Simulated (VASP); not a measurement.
## A VASP study of Gd (r2SCAN + U): structure first, properties next

Aim: relax Gd, then compute properties on the relaxed cell. The steps: magnetic start: ferromagnetic, magnetic start: antiferromagnetic, q = (0, 0, 1/2), magnetic start: antiferromagnetic, q = (1/2, 1/2, 0), the orders side by side, first try, full relaxation (r2SCAN + U), second relaxation, density, ELF and potential (r2SCAN + U), band structure (r2SCAN + U), total and projected DOS (r2SCAN + U), volume scan with r2SCAN + U and fit for r2SCAN + U. Left out of this account: at least 1 further run (phonons: it ended without a result to show). This is not the structure that Gd takes at ambient conditions. The start is a computed cell from the Materials Project.

Main program and level: VASP 6.6.1; r2SCAN, DFT+U (Gd f 5 eV), spin-polarised from a ferromagnetic start (one magnetic atom a cell); plane waves and PAW (Gd), in the first sound run; inputs show where later runs differ.

The starting crystal is not the ambient structure of Gd (hexagonal, No. 194); it is a model or a phase of other conditions.

### Step 1. The starting structure

The structure is cubic, space group Fm-3m (No. 225). The conventional cell has a = 5.172 Å, b = 5.172 Å, c = 5.172 Å, α = 90.00°, β = 90.00°, γ = 90.00°. Nearest to Gd lie 12 Gd at 3.66 Å.

### Step 2. Magnetic start: ferromagnetic

The properties of a magnet depend on its order, so a few collinear patterns are compared first on the cell as listed, beginning with all moments parallel. r2SCAN adds the kinetic-energy density, costs more than a GGA and is run with LASPH. A Hubbard U penalises fractional filling of the localised shell, which semilocal functionals favour.

File INCAR:

```
SYSTEM = Gd
PREC = Accurate
ENCUT = 450
EDIFF = 1E-06
NELM = 150
ISMEAR = 1
SIGMA = 0.2
LREAL = .FALSE.
ALGO = Normal
METAGGA = R2SCAN
LASPH = .TRUE.
NBANDS = 20
ISPIN = 2
MAGMOM = 7
LDAU = .TRUE.
LDAUTYPE = 2
LDAUL = 3
LDAUU = 5
LDAUJ = 0
LDAUPRINT = 1
LMAXMIX = 6
AMIX = 0.2
BMIX = 1E-04
AMIX_MAG = 0.8
BMIX_MAG = 1E-04
LORBIT = 11
LWAVE = .FALSE.
LCHARG = .FALSE.
KPAR = 4
ISIF = 2
```

File POSCAR:

```
Gd
1.0
    0.0000000000      2.5858190855      2.5858190855
    2.5858190855      0.0000000000      2.5858190855
    2.5858190855      2.5858190855      0.0000000000
Gd
1
Direct
    0.0000000000      0.0000000000      0.0000000000
```

File KPOINTS:

```
Automatic mesh
0
Gamma
8 8 8
0 0 0
```

PAW data sets: Gd (PBE family, release 64).

The run is started by

```console
$ mpirun -np 4 vasp_std
```

The program printed:

```text
[banner, memory and clock lines left out]
running    4 mpi-ranks, on    1 nodes
 distrk:  each k-point on    1 cores,    4 groups
 distr:  one band on    1 cores,    1 groups

 POSCAR found type information on POSCAR Gd
 POSCAR found :  1 types and       1 ions
|                                                                             |
|               ----> ADVICE to this user running VASP <----                  |
|                                                                             |
|     You enforced a specific xc type in the INCAR file but a different       |
|     [... a line on the potential file left out ...]
|     I HOPE YOU KNOW WHAT YOU ARE DOING!                                     |
|                                                                             |

 LDA part: xc-table for (None), standard interpolation
 POSCAR, INCAR and KPOINTS ok, starting setup
 FFT: planning ... GRIDC
 FFT: planning ... GRID_SOFT
 FFT: planning ... GRID
 WAVECAR not read
 entering main loop
       N       E                     dE             d eps       ncg     rms          rms(c)
DAV:   1     0.721319360871E+02    0.72132E+02   -0.61273E+03  3088   0.412E+03
DAV:   2    -0.267101838248E+02   -0.98842E+02   -0.89387E+02  3072   0.383E+02
DAV:   3    -0.392532194167E+02   -0.12543E+02   -0.12295E+02  3648   0.937E+01
DAV:   4    -0.411701022146E+02   -0.19169E+01   -0.19060E+01  4512   0.256E+01
DAV:   5    -0.412793235098E+02   -0.10922E+00   -0.10915E+00  3716   0.751E+00    0.673E+01
DAV:   6    -0.400616026358E+02    0.12177E+01   -0.13355E+01  3128   0.128E+02    0.377E+01
DAV:   7    -0.406549185418E+02   -0.59332E+00   -0.94156E-01  3924   0.938E+00    0.345E+01
DAV:   8    -0.408292740863E+02   -0.17436E+00   -0.20658E-01  3928   0.578E+00    0.331E+01
DAV:   9    -0.408231165294E+02    0.61576E-02   -0.86426E-02  3800   0.210E+00    0.163E+01
DAV:  10    -0.408194135972E+02    0.37029E-02   -0.48479E-02  3356   0.188E+00    0.677E+00
DAV:  11    -0.408217697159E+02   -0.23561E-02   -0.77789E-03  3828   0.488E-01    0.356E+00
DAV:  12    -0.408223953222E+02   -0.62561E-03   -0.81391E-04  3580   0.189E-01    0.291E+00
DAV:  13    -0.408221609251E+02    0.23440E-03   -0.11635E-02  3052   0.342E-01    0.780E-01
DAV:  14    -0.408227568268E+02   -0.59590E-03   -0.15266E-03  3172   0.200E-01    0.288E-01
DAV:  15    -0.408227654319E+02   -0.86051E-05   -0.30646E-05  3792   0.375E-02    0.132E-01
DAV:  16    -0.408227787242E+02   -0.13292E-04   -0.35161E-05  3072   0.266E-02    0.573E-02
DAV:  17    -0.408227831353E+02   -0.44111E-05   -0.42243E-05  2896   0.254E-02    0.184E-02
DAV:  18    -0.408227835999E+02   -0.46465E-06   -0.18838E-06  2796   0.780E-03
   1 F= -.40822784E+02 E0= -.40823296E+02  d E =0.153776E-02  mag=     8.2059
```

Elapsed: 1.7 min, on 4 MPI ranks of AMD EPYC 7R43, shared host; peak memory 0.64 GiB; 6.8 min of CPU time.

Lines that name or quote the potential files are left out of all logs, and their timing lines are given in words.

OUTCAR, selected parts (step 2):

```text
ion  position               nearest neighbor table
   1  0.000  0.000  0.000-

  LATTYP: Found a face centered cubic cell.
 ALAT       =     5.1716381710

 Subroutine GETGRP returns: Found 48 space group operations
 (whereof 48 operations were pure point group operations)

The static configuration has the point symmetry O_h .

 Found     29 irreducible k-points:

   k-points           NKPTS =     29   k-points in BZ     NKDIM =     29   number of bands    NBANDS=     20

   dimension x,y,z NGX =    28 NGY =   28 NGZ =   28
   dimension x,y,z NGXF=    56 NGYF=   56 NGZF=   56

   ENCUT  =  450.0 eV  33.07 Ry    5.75 a.u.   6.33  6.33  6.33*2*pi/ulx,y,z

   NELECT =      18.0000    total number of electrons

 k-points in reciprocal lattice and weights: Automatic mesh
   0.00000000  0.00000000  0.00000000       0.002
   0.12500000  0.00000000  0.00000000       0.016
   0.25000000  0.00000000  0.00000000       0.016
   0.37500000  0.00000000  0.00000000       0.016
   0.50000000  0.00000000  0.00000000       0.008
   0.12500000  0.12500000  0.00000000       0.012
   0.25000000  0.12500000  0.00000000       0.047
   0.37500000  0.12500000  0.00000000       0.047
   0.50000000  0.12500000  0.00000000       0.047
[...]
-0.37500000  0.50000000  0.12500000       0.023
  -0.25000000  0.50000000  0.25000000       0.012

atom =   1  type =  1  l = 3

 onsite density matrix

spin component  1

  0.9904  0.0000  0.0003 -0.0000  0.0000 -0.0000  0.0000
  0.0000  0.9915  0.0000  0.0000 -0.0000  0.0000  0.0000
  0.0003  0.0000  0.9902  0.0000  0.0000 -0.0000 -0.0000
 -0.0000  0.0000  0.0000  0.9907  0.0000  0.0000 -0.0000
  0.0000 -0.0000  0.0000  0.0000  0.9902  0.0000 -0.0003
 -0.0000  0.0000 -0.0000  0.0000  0.0000  0.9900  0.0000
  0.0000  0.0000 -0.0000 -0.0000 -0.0003  0.0000  0.9904

spin component  2

  0.0006  0.0000  0.0003 -0.0000 -0.0000  0.0000 -0.0000
  0.0000  0.0000 -0.0000  0.0000 -0.0000 -0.0000  0.0000
  0.0003 -0.0000  0.0004 -0.0000 -0.0000 -0.0000  0.0000
 -0.0000  0.0000 -0.0000  0.0008 -0.0000  0.0000  0.0000
 -0.0000 -0.0000 -0.0000 -0.0000  0.0004 -0.0000 -0.0003
  0.0000 -0.0000 -0.0000  0.0000 -0.0000  0.0002 -0.0000
 -0.0000  0.0000  0.0000  0.0000 -0.0003 -0.0000  0.0006

 occupancies and eigenvectors

  o =  0.0000  v =  0.0000  0.0000  0.0000  0.0000  0.0000  0.0000  0.0000  0.0000 -1.0000 -0.0000  0.0000  0.0000 -0.0000  0.0000      0.0000  0.0000  0.0000  0.0000  0.0000  0.0000  0.0000  0.0000  0.0000  0.0000  0.0000  0.0000  0.0000  0.0000
  o =  0.0002  v =  0.0000  0.0000  0.0000  0.0000  0.0000  0.0000  0.0000 -0.6124 -0.0000  0.7906 -0.0000 -0.0004  0.0000 -0.0003      0.0000  0.0000  0.0000  0.0000  0.0000  0.0000  0.0000  0.0000  0.0000  0.0000  0.0000  0.0000  0.0000  0.0000
  o =  0.0002  v =  0.0000  0.0000  0.0000  0.0000  0.0000  0.0000  0.0000 -0.0003  0.0000  0.0004  0.0000  0.7906  0.0001  0.6124      0.0000  0.0000  0.0000  0.0000  0.0000  0.0000  0.0000  0.0000  0.0000  0.0000  0.0000  0.0000  0.0000  0.0000
  o =  0.0002  v =  0.0000  0.0000  0.0000  0.0000  0.0000  0.0000  0.0000  0.0000 -0.0000 -0.0000 -0.0000 -0.0001  1.0000 -0.0000      0.0000  0.0000  0.0000  0.0000  0.0000  0.0000  0.0000  0.0000  0.0000  0.0000  0.0000  0.0000  0.0000  0.0000
  o =  0.0008  v =  0.0000  0.0000  0.0000  0.0000  0.0000  0.0000  0.0000 -0.0000 -0.0000 -0.0000 -1.0000 -0.0000 -0.0000  0.0000      0.0000  0.0000  0.0000  0.0000  0.0000  0.0000  0.0000  0.0000  0.0000  0.0000  0.0000  0.0000  0.0000  0.0000
  o =  0.0008  v =  0.0000  0.0000  0.0000  0.0000  0.0000  0.0000  0.0000 -0.7906  0.0000 -0.6124  0.0001  0.0007  0.0000 -0.0009      0.0000  0.0000  0.0000  0.0000  0.0000  0.0000  0.0000  0.0000  0.0000  0.0000  0.0000  0.0000  0.0000  0.0000
  o =  0.0008  v =  0.0000  0.0000  0.0000  0.0000  0.0000  0.0000  0.0000 -0.0009 -0.0000 -0.0007  0.0000 -0.6124  0.0000  0.7906      0.0000  0.0000  0.0000  0.0000  0.0000  0.0000  0.0000  0.0000  0.0000  0.0000  0.0000  0.0000  0.0000  0.0000
  o =  0.9900  v = -0.0000 -0.0000  0.0001  0.0000 -0.2309  0.9564 -0.1789  0.0000  0.0000  0.0000  0.0000  0.0000  0.0000  0.0000      0.0000  0.0000  0.0000  0.0000  0.0000  0.0000  0.0000  0.0000  0.0000  0.0000  0.0000  0.0000  0.0000  0.0000
  o =  0.9900  v = -0.0001  0.0000  0.0001 -0.0000  0.7561  0.2921  0.5857  0.0000  0.0000  0.0000  0.0000  0.0000  0.0000  0.0000      0.0000  0.0000  0.0000  0.0000  0.0000  0.0000  0.0000  0.0000  0.0000  0.0000  0.0000  0.0000  0.0000  0.0000
  o =  0.9900  v = -0.6124 -0.0000  0.7906 -0.0000 -0.0001 -0.0001 -0.0001  0.0000  0.0000  0.0000  0.0000  0.0000  0.0000  0.0000      0.0000  0.0000  0.0000  0.0000  0.0000  0.0000  0.0000  0.0000  0.0000  0.0000  0.0000  0.0000  0.0000  0.0000
  o =  0.9907  v = -0.0001 -0.0000 -0.0001  0.0062 -0.6124 -0.0000  0.7906  0.0000  0.0000  0.0000  0.0000  0.0000  0.0000  0.0000      0.0000  0.0000  0.0000  0.0000  0.0000  0.0000  0.0000  0.0000  0.0000  0.0000  0.0000  0.0000  0.0000  0.0000
  o =  0.9907  v =  0.7906 -0.0000  0.6124  0.0011 -0.0001 -0.0000  0.0001  0.0000  0.0000  0.0000  0.0000  0.0000  0.0000  0.0000      0.0000  0.0000  0.0000  0.0000  0.0000  0.0000  0.0000  0.0000  0.0000  0.0000  0.0000  0.0000  0.0000  0.0000
  o =  0.9907  v =  0.0009  0.0000  0.0007 -1.0000 -0.0038  0.0000  0.0049  0.0000  0.0000  0.0000  0.0000  0.0000  0.0000  0.0000      0.0000  0.0000  0.0000  0.0000  0.0000  0.0000  0.0000  0.0000  0.0000  0.0000  0.0000  0.0000  0.0000  0.0000
  o =  0.9915  v = -0.0000 -1.0000 -0.0000 -0.0000  0.0000 -0.0000 -0.0000  0.0000  0.0000  0.0000  0.0000  0.0000  0.0000  0.0000      0.0000  0.0000  0.0000  0.0000  0.0000  0.0000  0.0000  0.0000  0.0000  0.0000  0.0000  0.0000  0.0000  0.0000

 average (electrostatic) potential at core
       1 -50.2464

 E-fermi :   2.8041

 spin component 1
 k-point     1 :       0.0000    0.0000    0.0000
  band No.  band energies     occupation
    ...
      8      -5.3619      1.00000
      9      -5.2932      1.00000
     10      -5.2932      1.00000
     11      -5.2932      1.00000
     12      -2.8816      1.00000
     13       3.9152     -0.00000
     14       3.9152     -0.00000
     15       3.9152     -0.00000
     16       6.3888     -0.00000
     17       6.3888     -0.00000
    ...

 k-point     2 :       0.1250    0.0000    0.0000
  band No.  band energies     occupation
    ...
      8      -5.3552      1.00000
      9      -5.3052      1.00000
     10      -5.3052      1.00000
     11      -5.2926      1.00000
     12      -2.4718      1.00000
     13       3.4634     -0.00002
     14       4.1037     -0.00000
     15       4.1037     -0.00000
     16       6.2086     -0.00000
     17       6.2086     -0.00000
    ...

 k-point     3 :       0.2500    0.0000    0.0000
  band No.  band energies     occupation
    ...
      9      -5.3254      1.00000
     10      -5.3254      1.00000
     11      -5.2916      1.00000
     12      -1.4416      1.00000
     13       2.7653      0.66085
     14       4.2738     -0.00000
     15       4.2738     -0.00000
     16       6.3116     -0.00000
     17       6.3117     -0.00000
     18      11.8195      0.00000
    ...

 k-point     4 :       0.3750    0.0000    0.0000
  band No.  band energies     occupation
    ...
      9      -5.3144      1.00000
     10      -5.3143      1.00000
     11      -5.2906      1.00000
     12      -0.4836      1.00000
     13       2.7153      0.83777
     14       4.0454     -0.00000
     15       4.0454     -0.00000
     16       7.2392      0.00000
     17       7.2393      0.00000
     18      10.8094      0.00000
    ...

 k-point     5 :       0.5000    0.0000    0.0000
  band No.  band energies     occupation
    ...
      8      -5.3443      1.00000
      9      -5.3070      1.00000
     10      -5.3070      1.00000
     11      -5.2902      1.00000
     12      -0.2168      1.00000
     13       3.0858     -0.03144
     14       3.9042     -0.00000
     15       3.9042     -0.00000
     16       7.8831      0.00000
     17       7.8832      0.00000
    ...

 k-point     6 :       0.1250    0.1250    0.0000
  band No.  band energies     occupation
    ...
      8      -5.3551      1.00000
      9      -5.3054      1.00000
     10      -5.3030      1.00000
     11      -5.3030      1.00000
     12      -2.3326      1.00000
     13       3.2416     -0.00416
     14       4.2509     -0.00000
     15       4.2509     -0.00000
     16       5.6171     -0.00000
     17       6.5928     -0.00000
    ...

  Total        0.1324418      0.1324418      0.1324418     -0.0000000      0.0000000      0.0000000
  in kB        6.1363647      6.1363647      6.1363647     -0.0000000      0.0000000      0.0000000
  external PRESSURE =       6.1363647 kB  Pullay stress =       0.0000000 kB

  energy-cutoff  :      450.00
  volume of cell :       34.58
      direct lattice vectors                 reciprocal lattice vectors
     0.000000000  2.585819085  2.585819085    -0.193362329  0.193362329  0.193362329
     2.585819085  0.000000000  2.585819085     0.193362329 -0.193362329  0.193362329
     2.585819085  2.585819085  0.000000000     0.193362329  0.193362329 -0.193362329

 POSITION                                       TOTAL-FORCE (eV/Angst)
 -----------------------------------------------------------------------------------
      0.00000      0.00000      0.00000         0.000000      0.000000      0.000000
 -----------------------------------------------------------------------------------
    total drift:                               -0.000000     -0.000000     -0.000000

  FREE ENERGIE OF THE ION-ELECTRON SYSTEM (eV)
  ---------------------------------------------------
  free  energy   TOTEN  =       -40.8227835999 eV

  energy  without entropy=      -40.8243213573  energy(sigma->0) =      -40.82329619

 total charge
# of ion       s       p       d       f       tot
--------------------------------------------------
    1        2.071   5.615   0.560   6.931  15.177

 magnetization (x)
# of ion       s       p       d       f       tot
--------------------------------------------------
    1        0.005  -0.084   0.330   6.925   7.176

[... 6 further parts left out ...]
```

The k-mesh is coarse for a metal. The PAW data sets were made with PBE, which is usual practice but a small mismatch for other functionals.

Numbers from this step:

* SCF cycles: 18
* electrons: 18
* bands: 20
* irreducible k-points: 29
* symmetry operations: 48
* free energy (TOTEN): -40.82 eV
* energy at zero smearing: -40.82 eV
* Fermi energy: 2.804 eV
* pressure: 0.6136 GPa
* moment of the cell, from the last line of the log: 8.206 μB
* metallic, judged on the points sampled: yes

Spin moment in the PAW sphere by atom:

| atom | spin moment in the PAW sphere (μB) |
| --- | --- |
| Gd1 | 7.18 |

The run ends ferromagnetic with a largest moment of 7.18 μB, and the mesh shows no gap.

(Part 1 of 10 ends here.)

[Lines on the potential files, build, host, timing and source positions are cut from VASP's logs without a mark.]

[Logs are printed without paths, hosts, clocks, repeated set-up lines and the standing remarks that a program may print on its own settings, such as how far it seeks lower states.]

[Hosts, paths, dates, database ids (printed as entryN), source tags and the programs' standing remarks are cut or masked in the printed files.]

[A measured line is paired with the nearest computed mode of its activity, which favours agreement.]

[In band tables of VASP the shares of atoms and orbitals are scaled to a sum of 1 inside the atoms' spheres.]
